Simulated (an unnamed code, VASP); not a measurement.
# SnTe in two plane-wave programs, part 2 of 2

One calculation is typed for both programs; each brings its own data sets. How far apart do they land? The cell is taken from a series of runs on this material, whose earlier steps may have relaxed, scaled, displaced or heated it; both programs get it as it stands.

VASP 6.6.1 and the unnamed code.

So far: Set-up; VASP: zone-centre phonons, LDA.

## (3) the unnamed code: zone-centre phonons, LDA

Level of this step: the unnamed code beside VASP: Kohn-Sham DFT, plane waves, LDA (unnamed code).

The unnamed code runs on its PAW soft_1 files.

The same cell, functional (in two slightly different forms), mesh and smearing now go to the unnamed code, which takes its cutoff from its data sets.

input.yaml reads:

```yaml
crystal:
  lattice:
    - [0.0, 3.1147237299, 3.2425590372]
    - [3.1147237299, 0.0, 3.2425590372]
    - [3.1147237299, 3.1147237299, 0.0]
  atoms:
    - { symbol: Sn, position: [0.0, 0.0, 0.0] }
    - { symbol: Te, position: [0.5, 0.5, 0.5] }
kpoints:
  mp_grid: { grid: [12, 12, 12] }
hamiltonian:
  xc: lda
  pseudopotentials: { kind: paw, paw: { folder: soft_1 }, xc_functional: pbe }
scf:
  occupations: { method: gaussian, width: 0.01 }
output:
  eigenvalues: true
phonons:
  method: dfpt
```

Command:

```sh
> dft run input.yaml --threads 4 --pin off --max-ram 10240MiB --backend cpu --events-out ev --progress --plain --runs-dir out
```

Numbers of over 12 decimals in the logs are rounded to 6 here.

Output:

```text
zone centre: on kpoints.mp_grid the ground state, and the responses unless they are solved on pairs of k-points, stand on 280 of the mesh's 1728 k-points, reduced under 8 symmetry operations, with k and −k counted as one. Each operation leaves every solved displacement unchanged or reverses it
Engine: dft, aarch64-unknown-linux-gnu
Pseudopotentials: kind: paw
Pseudopotential: Sn, paw, valence charge 14, recommended cutoff 420 eV (normal), soft_1/Sn.paw
Pseudopotential: Te, paw, valence charge 16, recommended cutoff 420 eV (normal), soft_1/Te.paw
Functional definition: SPW92
  exchange = slater_x
  correlation = pw_c
Crystal: 2 atoms, lattice volume = 62.915 Å³
Basis set: ecut = 420 eV, 1251 PW (Γ), exchange–correlation on 64×64×64 points (8 copies of the dense FFT grid, shifted against one another)
Bands: 19, of which v1, the nominal top of the filled ones, is band 15 counted from 1 (14 counted from 0)
Symmetry: 16 space group operations
k-points: 280 of 1728 (irreducible under 8 space group operations)
Non-local potential: Sn, projectors of the file, l = 0: 2, l = 1: 2, l = 2: 2, l = 3: 1
Non-local potential: Te, projectors of the file, l = 0: 2, l = 1: 2, l = 2: 2, l = 3: 1
PAW form: soft (Blöchl's): semilocal exchange-correlation on the pseudo side does not see the compensation charge
PAW frozen core: Sn, regenerated for the run's functional, and the local potential with it (the file was generated under x = pbe(κ = 0.804, μ = 0.219515), c = pbe(β = 0.066725))
PAW frozen core: Te, regenerated for the run's functional, and the local potential with it (the file was generated under x = pbe(κ = 0.804, μ = 0.219515), c = pbe(β = 0.066725))
PAW one-centre angular grid: Sn, 590 points (default); XC on 64 Gauss nodes
PAW one-centre angular grid: Te, 590 points (default); XC on 64 Gauss nodes
Initial density: superposition of atomic densities (chi_scale 0.1, normalization cell, long waves kept (reshape's long-wave potential 0.00 eV rms))
Initial wavefunctions: pseudopotential atomic-orbital guess
Functional: x = slater, c = lda
SCF iter   1: F=—  HF=-12707.390564 eV  |F-HF|=—  |Δ(HF+E_count)|=         —  Δρ=1.07e-2  dr2=8.44e-2  ethr=3.10e-3  ⟨swp⟩=7.7  Hψ=31634  notcnv=0
preconditioner: auto → none  [insulator: Δε(μ)=0.150 eV  Ē_g=8.679 eV  σ=0.010 eV  W_gap=1.00  n_scr=14 (ndim 8)  ℏωp=14.8 eV  f_vac=0.000  D(μ)=0.00/eV (n_scr^D=0)  ε∞_Penn≈3.9]
SCF iter   2: F=—  HF=-12707.375255 eV  |F-HF|=—  |Δ(HF+E_count)|=   1.53e-2  Δρ=5.06e-3  dr2=1.98e-2  ethr=2.81e-4  ⟨swp⟩=2.1  Hψ=9115  notcnv=0
SCF iter   3: F=—  HF=-12707.372955 eV  |F-HF|=—  |Δ(HF+E_count)|=   2.30e-3  Δρ=4.09e-4  dr2=6.79e-5  ethr=6.59e-5  ⟨swp⟩=3.1  Hψ=8680  notcnv=0
SCF iter   4: F=—  HF=-12707.372986 eV  |F-HF|=—  |Δ(HF+E_count)|=   3.12e-5  Δρ=1.42e-4  dr2=5.09e-6  ethr=2.26e-7  ⟨swp⟩=2.0  Hψ=9931  notcnv=0
SCF iter   5: F=—  HF=-12707.372986 eV  |F-HF|=—  |Δ(HF+E_count)|=   2.76e-7  Δρ=2.01e-5  dr2=1.90e-7  ethr=1.70e-8  ⟨swp⟩=2.0  Hψ=9520  notcnv=0
SCF iter   6: F=—  HF=-12707.372985 eV  |F-HF|=—  |Δ(HF+E_count)|=   8.79e-7  Δρ=3.47e-6  dr2=5.20e-9  ethr=6.32e-10  ⟨swp⟩=2.3  Hψ=8842  notcnv=0
SCF iter   7: F=—  HF=-12707.372985 eV  |F-HF|=—  |Δ(HF+E_count)|=   2.80e-9  Δρ=6.67e-7  dr2=2.71e-10  ethr=1.73e-11  ⟨swp⟩=2.0  Hψ=9520  notcnv=0
SCF iter   8: F=-12707.372985 eV  HF=-12707.372985 eV  |F-HF|=3.64e-12  |Δ(HF+E_count)|=  6.55e-11  Δρ=1.01e-7  dr2=4.23e-12  ethr=1.00e-12  ⟨swp⟩=5.7  Hψ=31780  notcnv=0
SCF 1 converged in 8 iterations: F = -12707.372985 eV  dr2 = 4.23e-12
  greatest PAW one-centre occupation: 0.999 electrons in one spin orbital (limit 2), on the Te atom at site 1 (counted from 0), in its partial waves of l = 2
DFPT response loops at Γ: preconditioner auto → Resta (q_TF=auto, 2.411 Å⁻¹)  ε∞=18.2 (no band partly filled); β = 1.00, the filter's whole step (`scf.mixing.beta` (0.50) is not read by the response loops at its default; to damp them type it under 1.00, their step now; it binds the ground state too); Broyden in place of MSR1
SCF converged after 8 iterations
Free energy (F): -12707.372985 eV
Harris-Foulkes:  -12707.372985 eV  (|F-HF|=3.64e-12)
Internal energy: -12707.372985 eV  (E = F + TS)
E sigma→0 (E₀):  -12707.372985 eV
Fermi energy:    9.259916 eV
--- Per-component energies (eV) ---
  E_band       = -363.025470
  E_kinetic    = 340.916318
  E_local      = -2704.861778  (includes V_loc(G=0)·N_el)
  E_nonlocal   = 221.231844
  E_hartree    = 1342.743783
  E_xc         = -247.160152
  E_vxc        = -183.747591  (∫ρ·V_xc dr)
  E_paw        = -8742.931563  (= ΣΔE_a)
  E_vpaw       = -722.052139  (= ΣTr[D̂ρ^β])
  E_aug_tail   = 0.000348  (compensation charges beyond the density's cutoff)
  E_ewald      = -2918.415319
  E_core_change = 1.103533  (= ΣΔE_core)
  E_smearing   = -0.000000  (= −TS)
  E_closure    = 0.000000  (closes the sum)
  Σ components = -12707.372985   (vs F -12707.372985, Δ=0.00e0)
--- Band table (eV; the first three rows and the last of 280) ---
  k-point 0: bands = [... 11 lower, 4.4196, 7.0354, 7.0354, 7.4583, 11.9404, 12.8822, 12.8822, 13.9405]
  k-point 1: bands = [... 11 lower, 4.0932, 7.0559, 7.1940, 7.5326, 11.6559, 12.5307, 12.5422, 14.0024]
  k-point 2: bands = [... 11 lower, 3.3635, 7.1193, 7.3133, 7.8745, 11.0497, 11.8006, 11.8426, 14.0692]
  k-point 279: bands = [... 11 lower, 2.8844, 3.8187, 5.6517, 5.6517, 11.5798, 14.2243, 14.2243, 15.1153]
--- Phonons (Γ-DFPT): 4 representative perturbations + reference, on 280 of 1728 k-points (Σ response iterations 12) ---
  k mesh reduced under 8 symmetry operations, with k and −k counted as one. Each operation leaves every solved displacement unchanged or reverses it
  ASR residual: 1.369e-4 → 0.000e0 eV/Å²; symmetrization residual: 6.832e-6 eV/Å²
  ASR residual per site (eV/Å²): 1.37e-4 1.34e-4
  Γ frequencies (cm⁻¹): -54.08 0.00 0.00 0.00 19.00 19.00
  non-analytic LO–TO correction: not included (Born effective charges unavailable; polar crystals: no LO–TO splitting at Γ)
```

Elapsed: 37 s, on 4 threads of Arm Neoverse V1, shared host; peak memory 1.1 GiB.

The column dr2 measures how far the density is from self-consistency, as an energy; F and HF (Harris–Foulkes) agree once it is small.

## (4) Side by side

Known differences besides the potentials themselves: the two LDA forms differ slightly; the data sets hold 30 valence electrons in the unnamed code (on its PAW soft_1 files) and 20 in VASP; the cutoff is 420 eV in the unnamed code and 500 eV in VASP; VASP's log shows a relativistic correction to its local exchange, the unnamed code's none. Total energies have different zeros and are not compared.

Both answers:

| quantity | unnamed code | VASP | difference |
| --- | --- | --- | --- |
| optical mode 1 (imaginary, printed as negative) (cm⁻¹) | -54.1 | -51.6 | -2.5 |
| optical mode 2 to 3 (cm⁻¹) | 19.0 | 25.8 | -6.8 |

Modes are paired by rising frequency, not by their patterns, so a pair may set unlike modes beside each other; they are those without the splitting of longitudinal modes.

## (5) Results

```yaml
r_m_s_difference_of_the_optical_zone_centre_modes_each_program_s_sorted_by_frequency_zone_centre_phonons_lda: 5.7 cm⁻¹
```

In words: The r.m.s. difference of the optical zone-centre modes, each program's sorted by frequency is 5.7 cm⁻¹ (zone-centre phonons, LDA). The data sets hold unlike numbers of valence electrons (30 in the unnamed code and 20 in VASP), so part of the differences may come from the potentials. What causes the difference of the zone-centre phonons, LDA pair stays open here. Such differences can come from data sets, numerical settings and the points named under the comparisons, not from the functional's error against experiment.

[Lines on the potential files, build, host, timing and source positions are cut from VASP's logs without a mark.]

[Logs are printed without paths, hosts, clocks, repeated set-up lines and the standing remarks that a program may print on its own settings, such as how far it seeks lower states.]

[Hosts, paths, dates, database ids (printed as entryN), source tags and the programs' standing remarks are cut or masked in the printed files.]

[VASP runs that did not converge can be left out without a line of their own.]
